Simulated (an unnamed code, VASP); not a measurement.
# Cross-check of InSe between VASP and the unnamed code, part 2 of 2

Aim: how closely do two programs agree when they are given the same cell, functional and k mesh? Of the first pair: The structure shown is the start of the unnamed-code relaxation below; VASP solves that cell, so the two are compared at the walk's first step.

VASP 6.6.1 and the unnamed code.

So far: The starting structure; the unnamed code: relaxation, PBE with D3(BJ); VASP: single point, PBE with D3(BJ), start cell, pair 1.

## (3) VASP: single point, PBE with D3(BJ), start cell, pair 1 (continued)

Level of this step: PBE with D3(BJ); plane waves and PAW (Se, In_d) (VASP).

Numbers of over 12 decimals in the logs are rounded to 6 here.

Parts of OUTCAR (step 3):

```text
ion  position               nearest neighbor table
   1  0.333  0.667  0.430-   3 2.65   3 2.65   3 2.65
   2  0.333  0.667  0.570-   4 2.65   4 2.65   4 2.65
   3  0.667  0.333  0.463-   1 2.65   1 2.65   1 2.65   4 2.79
   4  0.667  0.333  0.537-   2 2.65   2 2.65   2 2.65   3 2.79

  LATTYP: Found a hexagonal cell.
 ALAT       =     4.0473290000
 C/A-ratio  =     9.3394927865

 Subroutine GETGRP returns: Found 12 space group operations
 (whereof 12 operations were pure point group operations)

The static configuration has the point symmetry D_3h.

 Found      7 irreducible k-points:

   k-points           NKPTS =      7   k-points in BZ     NKDIM =      7   number of bands    NBANDS=     25

   dimension x,y,z NGX =    28 NGY =   28 NGZ =  250
   dimension x,y,z NGXF=    56 NGYF=   56 NGZF=  500

   ENCUT  =  400.0 eV  29.40 Ry    5.42 a.u.   6.60  6.60 61.64*2*pi/ulx,y,z

   NELECT =      38.0000    total number of electrons

 k-points in reciprocal lattice and weights: Automatic mesh
   0.00000000  0.00000000  0.00000000       0.028
   0.16666667  0.00000000  0.00000000       0.167
   0.33333333  0.00000000  0.00000000       0.167
   0.50000000  0.00000000  0.00000000       0.083
   0.16666667  0.16666667  0.00000000       0.167
   0.33333333  0.16666667  0.00000000       0.333
   0.33333333  0.33333333  0.00000000       0.056

 dipolmoment           0.000000      0.000000     -0.000000 electrons x Angstroem

 average (electrostatic) potential at core
       1 -61.3210       2 -61.3210       3-104.4400       4-104.4400

 E-fermi :  -3.1372

 k-point     1 :       0.0000    0.0000    0.0000
  band No.  band energies     occupation
    ...
     15      -4.4908      2.00000
     16      -4.4908      2.00000
     17      -4.4129      2.00000
     18      -4.4129      2.00000
     19      -3.9455      2.00000
     20      -2.4043      0.00000
     21      -1.2047      0.00000
     22       1.0446      0.00000
     23       1.0447      0.00000
     24       1.6360      0.00000
    ...

 k-point     2 :       0.1667    0.0000    0.0000
  band No.  band energies     occupation
    ...
     15      -5.6543      2.00000
     16      -5.3965      2.00000
     17      -4.7968      2.00000
     18      -4.6840      2.00000
     19      -3.8702      2.00000
     20      -1.4484      0.00000
     21      -0.5174      0.00000
     22       0.4079      0.00000
     23       1.2841      0.00000
     24       1.3356      0.00000
    ...

 k-point     3 :       0.3333    0.0000    0.0000
  band No.  band energies     occupation
    ...
     15      -6.5681      2.00000
     16      -5.6187      2.00000
     17      -5.3085      2.00000
     18      -5.1453      2.00000
     19      -4.2353      2.00000
     20      -1.4276      0.00000
     21      -1.3124      0.00000
     22       0.6304      0.00000
     23       0.8785      0.00000
     24       1.4063      0.00000
    ...

 Edisp (eV)   -0.88182

  Total       0.13001     0.13001     0.48394    -0.00000     0.00000    -0.00000
  in kB       0.38843     0.38843     1.44591    -0.00000     0.00000    -0.00000
  external pressure =        0.74 kB  Pullay stress =        0.00 kB

  energy-cutoff  :      400.00
  volume of cell :      536.24
      direct lattice vectors                 reciprocal lattice vectors
     4.047329000  0.000000000  0.000000000     0.247076529  0.142649725  0.000000000
    -2.023665000  3.505090000  0.000000000     0.000000000  0.285299379  0.000000000
     0.000000000  0.000000000 37.800000000     0.000000000  0.000000000  0.026455026

 POSITION                                       TOTAL-FORCE (eV/Angst)
 -----------------------------------------------------------------------------------
     -0.00000      2.33673     16.24635        -0.000000      0.000000     -0.191312
     -0.00000      2.33673     21.55365        -0.000000      0.000000      0.191312
      2.02366      1.16836     17.50294         0.000000     -0.000000      0.173584
      2.02366      1.16836     20.29706         0.000000      0.000000     -0.173584
 -----------------------------------------------------------------------------------
    total drift:                               -0.000785      0.000055      0.000000

  FREE ENERGIE OF THE ION-ELECTRON SYSTEM (eV)
  ---------------------------------------------------
  free  energy   TOTEN  =       -15.0761853640 eV

  energy  without entropy=      -15.0761853640  energy(sigma->0) =      -15.07618536

 vacuum level on the upper side and lower side of the slab         2.032         2.032

 total charge
# of ion       s       p       d       tot
------------------------------------------
    1        1.469   2.340   0.021   3.831
    2        1.469   2.340   0.021   3.831
    3        0.858   0.660   9.883  11.402
    4        0.858   0.660   9.883  11.402
--------------------------------------------------
tot          4.655   6.001  19.808  30.465

[... 3 further parts left out ...]
```

## (4) Differences

Known differences besides the potentials themselves: the unnamed code cuts the interaction across the vacuum, VASP repeats the sheet with a dipole correction (LDIPOL); the data sets hold 58 valence electrons in the unnamed code (on its default PAW (the set named soft_2) files) and 38 in VASP; the cutoff is 420 eV in the unnamed code and 400 eV in VASP. Total energies have different zeros and are not compared.

Forces (eV/Å; atoms numbered as in POSCAR):

| atom | unnamed code x, y, z | VASP x, y, z |
| --- | --- | --- |
| Se1 | 0.000, 0.000, -0.176 | 0.000, 0.000, -0.191 |
| Se2 | 0.000, 0.000, 0.176 | 0.000, 0.000, 0.191 |
| In3 | 0.000, 0.000, 0.159 | 0.000, 0.000, 0.174 |
| In4 | 0.000, 0.000, -0.159 | 0.000, 0.000, -0.174 |

The forces differ by 8.8 meV/Å r.m.s., which is 8.3 % of the r.m.s. force of 0.105 eV/Å (both taken over all components). Where the cell holds vacuum, a pressure given here is an average over it and none of the material.

## (5) the unnamed code: relaxation, PBE with D3(BJ)

This run makes the geometry at which the two programs are then compared.

The structure compared here is the end of the unnamed-code relaxation.

This is the run of step 2 again, met here at its other cell.

## (6) VASP: single point, PBE with D3(BJ), relaxed cell, pair 2

The same cell, functional, mesh and smearing now go to VASP, with its own data sets.

The input, INCAR:

```
SYSTEM = InSe
PREC = Accurate
ENCUT = 400
EDIFF = 1E-06
NELM = 120
ISMEAR = -1
SIGMA = 0.02
LREAL = .FALSE.
ALGO = Normal
GGA = PE
IVDW = 12
NBANDS = 25
LORBIT = 11
LWAVE = .FALSE.
LCHARG = .FALSE.
ISIF = 2
LDIPOL = .TRUE.
IDIPOL = 3
DIPOL = 0.5 0.5 0.5
LVHAR = .TRUE.
LASPH = .TRUE.
GGA_COMPAT = .FALSE.
EFERMI = MIDGAP
NELMDL = -8
```

The input, POSCAR:

```
InSe
1.0
    4.0283608186      0.0000000000      0.0000000000
   -2.0141804093      3.4886628045      0.0000000000
    0.0000000000      0.0000000000     37.8000000000
Se In
2 2
Direct
    0.3333333333      0.6666666667      0.4287930189
    0.3333333333      0.6666666667      0.5712069811
    0.6666666667      0.3333333333      0.4630375048
    0.6666666667      0.3333333333      0.5369624952
```

The input, KPOINTS:

```
Automatic mesh
0
Gamma
6 6 1
0 0 0
```

The projector-augmented-wave data sets are Se and In_d (PBE family, release 64).

On the command line:

```sh
$ mpirun -np 1 vasp_std
```

The program printed:

```text
[... set-up lines as in an earlier step ...]
 entering main loop
       N       E                     dE             d eps       ncg     rms          rms(c)
DAV:   1     0.265000303926E+03    0.26500E+03   -0.13179E+04   438   0.928E+02
DAV:   2     0.166913505816E+02   -0.24831E+03   -0.24578E+03   413   0.267E+02
DAV:   3    -0.136357951276E+02   -0.30327E+02   -0.29279E+02   452   0.111E+02
DAV:   4    -0.146412625356E+02   -0.10055E+01   -0.10022E+01   442   0.244E+01
[...]
DAV:  23    -0.141976523641E+02   -0.28131E-05   -0.97974E-08   286   0.103E-03    0.164E-04
DAV:  24    -0.141976535512E+02   -0.11871E-05   -0.23347E-08   255   0.809E-04    0.121E-04
DAV:  25    -0.141976541534E+02   -0.60219E-06   -0.10830E-08   236   0.472E-04
   1 F= -.15082943E+02 E0= -.15082943E+02  d E =-.136895E-18
```

From OUTCAR (step 6):

```text
 Edisp (eV)   -0.88529

  Total      -0.00102    -0.00102    -0.00131     0.00000     0.00000    -0.00000
  in kB      -0.00307    -0.00307    -0.00396     0.00000     0.00000    -0.00000
  external pressure =       -0.00 kB  Pullay stress =        0.00 kB

 POSITION                                       TOTAL-FORCE (eV/Angst)
 -----------------------------------------------------------------------------------
     -0.00000      2.32578     16.20838        -0.000000      0.000000     -0.014336
     -0.00000      2.32578     21.59162        -0.000000      0.000000      0.014336
      2.01418      1.16289     17.50282         0.000000     -0.000000      0.012275
      2.01418      1.16289     20.29718         0.000000     -0.000000     -0.012275
 -----------------------------------------------------------------------------------
    total drift:                               -0.000000      0.000000      0.000000

  FREE ENERGIE OF THE ION-ELECTRON SYSTEM (eV)
  ---------------------------------------------------
  free  energy   TOTEN  =       -15.0829429665 eV

  energy  without entropy=      -15.0829429665  energy(sigma->0) =      -15.08294297

[... 1 part as in an earlier step ...]

[... 2 further parts left out ...]
[key lines of the parts left out:]
E-fermi :  -3.1313
```

## (7) Side by side

What differs besides the data sets and the points named for the pairs above, as far as they apply: the data sets hold 58 valence electrons in the unnamed code (on its default PAW (the set named soft_2) files) and 38 in VASP. Total energies have different zeros and are not compared.

Compared:

| quantity | unnamed code | VASP | difference |
| --- | --- | --- | --- |
| gap on the k mesh (eV) | 1.625 | 1.613 | +0.012 |

The largest component of a force difference here is 15 meV/Å. A gap on the mesh is an upper bound, since the band edges may lie between its points. Where the cell holds vacuum, a pressure given here is an average over it and none of the material.

## (8) Results

```yaml
r_m_s_force_difference_single_point_pbe_with_d3_bj_start_cell_pair_1: 8.8 meV/Å
difference_in_gap_on_the_k_mesh_single_point_pbe_with_d3_bj_relaxed_cell_pair_2: 0.012 eV
r_m_s_force_difference_single_point_pbe_with_d3_bj_relaxed_cell_pair_2: 8.2 meV/Å
```

What this shows: The r.m.s. force difference is 8.8 meV/Å (single point, PBE with D3(BJ), start cell, pair 1), within the 12 meV/Å picked in this series as the mark of a large difference. The data sets hold unlike numbers of valence electrons (58 in the unnamed code and 38 in VASP), so part of the differences may come from the potentials. Such differences can come from data sets, numerical settings and the points named under the comparisons, not from the functional's error against experiment.

[Lines on the potential files, build, host, timing and source positions are cut from VASP's logs without a mark.]

[Logs are printed without paths, hosts, clocks, repeated set-up lines and the standing remarks that a program may print on its own settings, such as how far it seeks lower states.]

[Hosts, paths, dates, database ids (printed as entryN), source tags and the programs' standing remarks are cut or masked in the printed files.]

[VASP runs that did not converge can be left out without a line of their own.]
